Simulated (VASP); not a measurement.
# TePd (P6_3/mmc) in VASP: a series of runs, part 2 of 2

VASP 6.6.1. The steps go on from the part before.

**4. Relaxation of shape and atoms at fixed volume, PBEsol (21.65 Å³/atom)**

This run uses another cell than the first one, of 21.65 Å³/atom.

Input file INCAR:

```
ALGO = Normal ; EDIFF = 1E-6
EDIFFG = -0.01 ; ENCUT = 600
GGA = PS ; IBRION = 2
ISIF = 4 ; ISMEAR = 0
LASPH = T ; LCHARG = F
LREAL = F ; LWAVE = F
NELM = 60 ; NSW = 50
PREC = Accurate ; SIGMA = 0.1
```

Input file KPOINTS:

```
k-points
0
Gamma
  12 12 8
```

Input file POSCAR:

```
TePd
1.0
    4.1981239137      0.0000000000      0.0000000000
   -2.0990619569      3.6356819575      0.0000000000
    0.0000000000      0.0000000000      5.6735807856
Te Pd
2 2
Direct
    0.3333333333      0.6666666667      0.2500000000
    0.6666666667      0.3333333333      0.7500000000
    0.0000000000      0.0000000000      0.0000000000
    0.0000000000      0.0000000000      0.5000000000
```

Command:

```bash
cat potpaw_PBE.64/Te/POTCAR potpaw_PBE.64/Pd/POTCAR > POTCAR
mpirun -np 1 vasp_std > vasp.out
```

Run time: 3.3 min. Hardware: 1 thread of AMD EPYC 9R14 (Zen 4), shared host; peak memory 0.34 GiB.

Results (log left out):

| Property | Result |
| --- | --- |
| Free energy | -20.4899 eV |
| Pressure after relaxing | -3.2 GPa |
| Band gap on the k mesh | zero (bands 16 and 17 overlap by 1.30 eV) |

Final structure:
```xyz
4
Lattice="4.1981 0.0000 0.0000 -2.0991 3.6357 0.0000 0.0000 0.0000 5.6736" Properties=species:S:1:pos:R:3 pbc="T T T"
Te    0.0000    2.4238    1.4184
Te    2.0991    1.2119    4.2552
Pd    0.0000    0.0000    0.0000
Pd    0.0000    0.0000    2.8368
```

Levels at points of the mesh, in eV from the Fermi level:
```csv
k point,band 14,band 15,band 16,band 17,band 18,band 19
"(0.00, 0.00, 0.00)",-1.08,-0.18,0.51,1.72,1.72,2.30
"(0.50, 0.00, 0.00)",-2.07,-2.03,-1.57,0.87,2.19,3.86
"(0.00, 0.00, 0.50)",-1.81,0.83,0.83,0.83,0.83,4.39
"(0.50, 0.00, 0.50)",-2.53,-0.41,-0.41,0.41,0.41,3.38
```

Caveat: the PAW data sets were made with another functional, which shifts forces and pressure a little; spin-orbit coupling is left out, which moves the levels of the heavy elements.

**5. Relaxation of shape and atoms at fixed volume, PBEsol (22.28 Å³/atom)**

This run uses another cell than the first one, of 22.28 Å³/atom.

Input file INCAR:

```
PREC = Accurate ; ENCUT = 600
EDIFF = 1E-6 ; ISMEAR = 0
SIGMA = 0.1 ; LREAL = F
LASPH = T ; NELM = 100
ALGO = Normal ; ISIF = 4
LWAVE = F ; LCHARG = F
GGA = PS ; IBRION = 2
NSW = 50 ; EDIFFG = -0.01
```

Input file KPOINTS:

```
regular mesh
0
Gamma
  12 12 8
```

Input file POSCAR:

```
TePd
1.0
    4.2384929663      0.0000000000      0.0000000000
   -2.1192464832      3.6706425825      0.0000000000
    0.0000000000      0.0000000000      5.7281377938
Te Pd
2 2
Direct
    0.3333333333      0.6666666667      0.2500000000
    0.6666666667      0.3333333333      0.7500000000
    0.0000000000      0.0000000000      0.0000000000
    0.0000000000      0.0000000000      0.5000000000
```

Command:

```bash
cat potpaw_PBE.64/Te/POTCAR potpaw_PBE.64/Pd/POTCAR > POTCAR
mpirun -np 1 vasp_std > vasp.out
```

It took 4.3 min on 1 thread of AMD EPYC 9R14 (Zen 4), shared host; peak memory 0.35 GiB.

It converged, with:

```yaml
Free_energy: -20.4180 eV
Energy_gained_by_relaxing: 0.0 meV/atom
Ionic_steps: 2
Pressure_after_relaxing: -5.9 GPa
Band_gap_on_the_k_mesh: zero (bands 16 and 17 overlap by 1.27 eV)
```

Final structure:
```
Te Pd
1.0
     4.23717    0.00000    0.00000
    -2.11858    3.66949    0.00000
     0.00000    0.00000    5.73173
Te Pd
2 2
Direct
  0.33333 0.66667 0.25000
  0.66667 0.33333 0.75000
  0.00000 0.00000 0.00000
  0.00000 0.00000 0.50000
```

Levels at points of the mesh, in eV from the Fermi level:
```
           k point  band 12  band 13  band 14  band 15  band 16  band 17  band 18  band 19  band 20
(0.00, 0.00, 0.00)    -1.95    -1.04    -1.04    -0.18     0.48     1.66     1.66     2.37     2.91
(0.50, 0.00, 0.00)    -2.58    -2.09    -1.97    -1.94    -1.55     0.84     2.10     3.85     3.96
(0.00, 0.00, 0.50)    -2.83    -1.76    -1.76     0.80     0.80     0.80     0.80     4.32     4.32
(0.50, 0.00, 0.50)    -2.57    -2.41    -2.41    -0.37    -0.37     0.38     0.38     3.34     3.34
```

Caveat: the PAW data sets were made with another functional, which shifts forces and pressure a little; spin-orbit coupling is left out, which moves the levels of the heavy elements.

**6. Relaxation of cell and atoms, PBEsol**

This run uses another cell than the first one, of 21.17 Å³/atom.

Input file INCAR:

```
PREC = Accurate ; ENCUT = 600
EDIFF = 1E-7 ; ISMEAR = 0
SIGMA = 0.1 ; LREAL = F
LASPH = T ; NELM = 100
ALGO = Normal ; ISIF = 3
LWAVE = F ; LCHARG = F
GGA = PS ; IBRION = 2
NSW = 100 ; EDIFFG = -0.005
```

KPOINTS is that of step 5.

Input file POSCAR:

```
TePd
1.0
    4.1521000000      0.0000000000      0.0000000000
   -2.0760500000      3.5958240791      0.0000000000
    0.0000000000      0.0000000000      5.6719000000
Te Pd
2 2
Direct
    0.3333333333      0.6666666667      0.2500000000
    0.6666666667      0.3333333333      0.7500000000
    0.0000000000      0.0000000000      0.0000000000
    0.0000000000      0.0000000000      0.5000000000
```

Potentials or basis: VASP PAW PBE potentials, release 64 (Te, Pd).

Command:

```bash
cat potpaw_PBE.64/Te/POTCAR potpaw_PBE.64/Pd/POTCAR > POTCAR
mpirun -np 1 vasp_std > vasp.out
```

OUTCAR:

```text
PREC = Accurate
   ENCUT = 600
   EDIFF = 1E-7
   ISMEAR = 0
   LREAL = F
   LASPH = T
   NELM = 100
   ISIF = 3
   GGA = PS
   IBRION = 2
   NSW = 100
   EDIFFG = -0.005

 ion  position               nearest neighbor table
   1  0.333  0.667  0.250-   3 2.79   4 2.79   3 2.79   4 2.79   3 2.79   4 2.79
   2  0.667  0.333  0.750-   3 2.79   4 2.79   3 2.79   4 2.79   3 2.79   4 2.79
   3  0.000  0.000  0.000-   1 2.79   2 2.79   2 2.79   1 2.79   2 2.79   1 2.79   4 2.84   4 2.84

   4  0.000  0.000  0.500-   1 2.79   2 2.79   2 2.79   1 2.79   2 2.79   1 2.79   3 2.84   3 2.84

  LATTYP: Found a hexagonal cell.
 ALAT       =     4.1521000000
 C/A-ratio  =     1.3660316466

  Lattice vectors:

 A1 = (   4.1521000000,   0.0000000000,   0.0000000000)
 A2 = (  -2.0760500000,   3.5958240791,   0.0000000000)
 A3 = (   0.0000000000,   0.0000000000,   5.6719000000)

Analysis of symmetry for initial positions (statically):
=====================================================================
 Subroutine PRICEL returns:
 Original cell was already a primitive cell.

 Routine SETGRP: Setting up the symmetry group for a
 hexagonal supercell.

 Subroutine GETGRP returns: Found 24 space group operations
 (whereof 12 operations were pure point group operations)
 out of a pool of 24 trial point group operations.

The static configuration has the point symmetry D_3d.
 The point group associated with its full space group is D_6h.

Analysis of symmetry for dynamics (positions and initial velocities):
=====================================================================
 Subroutine PRICEL returns:
 Original cell was already a primitive cell.

 Routine SETGRP: Setting up the symmetry group for a
 hexagonal supercell.

 Subroutine GETGRP returns: Found 24 space group operations
 (whereof 12 operations were pure point group operations)
 out of a pool of 24 trial point group operations.

The dynamic configuration has the point symmetry D_3d.
 The point group associated with its full space group is D_6h.

 Subroutine INISYM returns: Found 24 space group operations
 (whereof 12 operations are pure point group operations),
 and found     1 'primitive' translations

----------------------------------------------------------------------------------------

                                     Primitive cell

  volume of cell :      84.6827

  direct lattice vectors                    reciprocal lattice vectors
     4.152100000  0.000000000  0.000000000     0.240841984  0.139050184  0.000000000
    -2.076050000  3.595824079  0.000000000     0.000000000  0.278100368  0.000000000
     0.000000000  0.000000000  5.671900000     0.000000000  0.000000000  0.176307763

  length of vectors
     4.152100000  4.152100000  5.671900000     0.278100368  0.278100368  0.176307763

  position of ions in fractional coordinates (direct lattice)
     0.333333333  0.666666667  0.250000000
     0.666666667  0.333333333  0.750000000
     0.000000000  0.000000000  0.000000000
     0.000000000  0.000000000  0.500000000

  ion indices of the primitive-cell ions
   primitive index   ion index
[... 37 lines left out ...]
  0.333333 -0.000000  0.000000      6.000000
  0.416667  0.000000  0.000000      6.000000
[... 16 lines left out ...]
  0.250000  0.000000  0.125000     12.000000
  0.333333 -0.000000  0.125000     12.000000
 [... further k-points ...]
   k-points           NKPTS =     95   k-points in BZ     NKDIM =     95   number of bands    NBANDS=     20
   number of dos      NEDOS =    301   number of ions     NIONS =      4
   total plane-waves  NPLWV =  62208
   dimension x,y,z NGX =    36 NGY =   36 NGZ =   48
   dimension x,y,z NGXF=    72 NGYF=   72 NGZF=   96
   ions per type =               2   2
   NGX,Y,Z   is equivalent  to a cutoff of  14.41, 14.41, 14.07 a.u.
   NGXF,Y,Z  is equivalent  to a cutoff of  28.83, 28.83, 28.14 a.u.
 SYSTEM =  unknown system
   PREC   = accura    normal or accurate (medium, high low for compatibility)
   ISTART =      0    job   : 0-new  1-cont  2-samecut
   ICHARG =      2    charge: 1-file 2-atom 10-const
   ISPIN  =      1    spin polarized calculation?
   LNONCOLLINEAR =      F non collinear calculations
   LSORBIT =      F    spin-orbit coupling
   LASPH  =      T    aspherical Exc in radial PAW
   ENCUT  =  600.0 eV  44.10 Ry    6.64 a.u.   8.29  8.29 11.33*2*pi/ulx,y,z
   NELM   =    100;   NELMIN=  2; NELMDL= -5     # of ELM steps
   EDIFF  = 0.1E-06   stopping-criterion for ELM
   LREAL  =      F    real-space projection
   EDIFFG = -.5E-02   stopping-criterion for IOM
   NSW    =    100    number of steps for IOM
   IBRION =      2    ionic relax: 0-MD 1-quasi-New 2-CG
   NFREE  =      1    steps in history (QN), initial steepest desc. (CG)
   ISIF   =      3    stress and relaxation
   ISYM   =      2    0-nonsym 1-usesym 2-fastsym
   POTIM  = 0.5000    time-step for ionic-motion
   TEBEG  =    0.0;   TEEND  =   0.0 temperature during run
   PSTRESS=    0.0 pullay stress
   NELECT =      32.0000    total number of electrons
   NUPDOWN=      -1.0000    fix difference up-down
   EMIN   =  10.00;   EMAX   =-10.00  energy-range for DOS
   EFERMI =   0.00;   METHOD = LEGACY
   ISMEAR =     0;   SIGMA  =   0.10  broadening in eV -4-tet -1-fermi 0-gaus
   EFERMI_NEDOS =   21; number of points for ismear=-14 and -15
   IALGO  =     38    algorithm
   IMIX   =      4    mixing-type and parameters
     AMIX     =   0.40;   BMIX     =  1.00
     AMIX_MAG =   1.60;   BMIX_MAG =  1.00
  volume/ion in A,a.u.               =      21.17       142.87
  Fermi-wavevector in a.u.,A,eV,Ry     =   1.183568  2.236619 19.059494  1.400833
  Thomas-Fermi vector in A             =   2.319800
   LORBIT       =      0    0 simple, 1 ext, 2 COOP (PROOUT), +10 PAW based schemes
   GGA     = PS    functional components
   LHFCALC =     F    Hartree Fock is set to
   AEXX    =    0.0000 exact exchange contribution
   IVDW    =     0    specifies the selected vdW correction
   LEPSILON=     F    determine dielectric tensor
   LRPA    =     F    only Hartree local field effects (RPA)
 conjugate gradient relaxation of ions
 non-spin polarized calculation
 Gauss-broadening in eV      SIGMA  =   0.10
  energy-cutoff  :      600.00
  volume of cell :       84.68
 maximum number of plane-waves:      2878
 NGX is ok and might be reduce to    36
   NGX = 17   NGY = 17   NGZ = 23

--------------------------------------- Ionic step        1  -------------------------------------------

 number of electron      32.0000003 magnetization

 Free energy of the ion-electron system (eV)
  ---------------------------------------------------
  ext. energy  EPLUGINS =         0.00000000
  ---------------------------------------------------
  free energy    TOTEN  =       -20.51247438 eV

  energy without entropy =      -20.49954459  energy(sigma->0) =      -20.50600948

------------------------ aborting loop because EDIFF is reached ----------------------------------------

  FORCE on cell =-STRESS in cart. coord.  units (eV):
  Direction    XX          YY          ZZ          XY          YZ          ZX
  --------------------------------------------------------------------------------------
  -------------------------------------------------------------------------------------
  Total       -0.2769581     -0.2769581     -0.7658179      0.0000000     -0.0000000     -0.0000000
  in kB       -5.2399818     -5.2399818    -14.4890962      0.0000000     -0.0000000     -0.0000000
  external PRESSURE =      -8.3230199 kB  Pullay stress =       0.0000000 kB
[... 139 lines left out ...]
--------------------------------------- Ionic step        5  -------------------------------------------

 number of electron      32.0000005 magnetization

 Free energy of the ion-electron system (eV)
  ---------------------------------------------------
  ext. energy  EPLUGINS =         0.00000000
  ---------------------------------------------------
  free energy    TOTEN  =       -20.51598015 eV

  energy without entropy =      -20.50294101  energy(sigma->0) =      -20.50946058

 E-fermi :   9.1850     XC(G=0): -11.3199

 val. band max:        9.1753464606   @ k =   0.3333   0.3333   0.1250
 cond. band min:       9.1960547911   @ k =   0.0833   0.0833   0.5000
 fundamental gap:      0.0207083304
 Fermi energy:         9.1849788969

 k-point     1 :       0.0000    0.0000    0.0000
  band No.  band energies     occupation
      1      -4.3808      2.00000
      2      -1.9149      2.00000
      3       2.6010      2.00000
      4       3.6573      2.00000
      5       3.6573      2.00000
      6       4.6015      2.00000
[... 541 lines left out ...]
     19      12.6841      0.00000
     20      13.2275      0.00000

 [... further k-points ...]

------------------------ aborting loop because EDIFF is reached ----------------------------------------

  FORCE on cell =-STRESS in cart. coord.  units (eV):
  Direction    XX          YY          ZZ          XY          YZ          ZX
  --------------------------------------------------------------------------------------
  -------------------------------------------------------------------------------------
  Total        0.0088292      0.0088292      0.0125122     -0.0000000      0.0000000      0.0000000
  in kB        0.1683399      0.1683399      0.2385598     -0.0000000      0.0000000      0.0000000
  external PRESSURE =       0.1917465 kB  Pullay stress =       0.0000000 kB
[... 19 lines left out ...]
  FREE ENERGIE OF THE ION-ELECTRON SYSTEM (eV)
  ---------------------------------------------------
  free  energy   TOTEN  =       -20.5159801459 eV

  energy  without entropy=      -20.5029410134  energy(sigma->0) =      -20.50946058

 reached required accuracy - stopping structural energy minimisation
```

Wall time 4.4 min (1 thread of Intel Xeon 6975P-C (Granite Rapids), shared host); peak memory 0.38 GiB.

Results:

```yaml
Free_energy: -20.5160 eV
Relaxed_volume: 21.01 Å³/atom
Relaxed_cell: a = 4.157 Å, b = 4.157 Å, c = 5.616 Å, α = 90.00°, β = 90.00°, γ = 120.00°
Space_group_after_relaxing_to_0.1_Å: P6_3/mmc (No. 194)
Energy_gained_by_relaxing: 0.9 meV/atom
Ionic_steps: 5
Pressure_after_relaxing: 0.0 GPa
Band_gap_on_the_k_mesh: zero (bands 16 and 17 overlap by 1.34 eV)
```

The path:
```
step  energy change (eV)  largest force (eV/Å)  pressure (GPa)  volume (Å³)
   1              0.0000                0.0000           -0.83        84.68
   2             -0.0009                0.0000            1.02        83.34
   3             -0.0025                0.0000            0.18        83.93
   4             -0.0034                0.0000            0.08        84.00
   5             -0.0035                0.0000            0.02        84.03
```

Final structure:
```cif
data_structure
_symmetry_space_group_name_H-M 'P 1'
_symmetry_Int_Tables_number 1
_cell_length_a 4.1567
_cell_length_b 4.1567
_cell_length_c 5.6160
_cell_angle_alpha 90.000
_cell_angle_beta 90.000
_cell_angle_gamma 120.000
_cell_volume 84.03
loop_
_atom_site_label
_atom_site_type_symbol
_atom_site_fract_x
_atom_site_fract_y
_atom_site_fract_z
_atom_site_occupancy
Te1 Te 0.33333 0.66667 0.25000 1
Te2 Te 0.66667 0.33333 0.75000 1
Pd1 Pd 0.00000 0.00000 0.00000 1
Pd2 Pd 0.00000 0.00000 0.50000 1
```

Levels at points of the mesh, in eV from the Fermi level:
```tsv
k point	band 13	band 14	band 15	band 16	band 17	band 18	band 19	band 20
(0.00, 0.00, 0.00)	-1.13	-1.13	-0.19	0.53	1.78	1.78	2.22	3.32
(0.50, 0.00, 0.00)	-2.31	-2.19	-2.13	-1.59	0.89	2.28	3.86	3.95
(0.00, 0.00, 0.50)	-1.86	-1.86	0.86	0.86	0.86	0.86	4.46	4.46
(0.50, 0.00, 0.50)	-2.66	-2.66	-0.46	-0.46	0.45	0.45	3.41	3.41
```

Caveat: the PAW data sets were made with another functional, which shifts forces and pressure a little; spin-orbit coupling is left out, which moves the levels of the heavy elements.

**7. Summary**

| task | cell | cutoff (eV) | gap on the mesh (eV) | pressure (GPa) |
| --- | --- | --- | --- | --- |
| single point | a = 4.288, b = 4.288, c = 5.809 Å, angles 90.0, 90.0, 120.0°, 4 atoms | 520 | none | -8.7 |
| relaxation of shape and atoms at fixed volume | relaxed from a = 4.115, b = 4.115, c = 5.561 Å, angles 90.0, 90.0, 120.0°, 4 atoms | 600 | none | 3.8 |
| relaxation of shape and atoms at fixed volume | relaxed from a = 4.198, b = 4.198, c = 5.674 Å, angles 90.0, 90.0, 120.0°, 4 atoms | 600 | none | -3.2 |
| relaxation of shape and atoms at fixed volume | relaxed from a = 4.238, b = 4.238, c = 5.728 Å, angles 90.0, 90.0, 120.0°, 4 atoms | 600 | none | -5.9 |
| relaxation of cell and atoms | relaxed from a = 4.152, b = 4.152, c = 5.672 Å, angles 90.0, 90.0, 120.0°, 4 atoms | 600 | none | 0.0 |

Alike in all rows: level PBEsol; potentials or basis VASP PAW PBE potentials, release 64 (Te, Pd); no spin polarisation; k mesh 12 × 12 × 8; smearing gaussian 0.1 eV.

Caveats: the PAW data sets were made with another functional, which shifts forces and pressure a little; spin-orbit coupling is left out, which moves the levels of the heavy elements; the cell stands under tension (at least some runs).

Total energies depend on the potentials used, so only differences within one code and one set of settings carry meaning.

The gap in the log of VASP goes by the Fermi energy; the results here count the filled bands.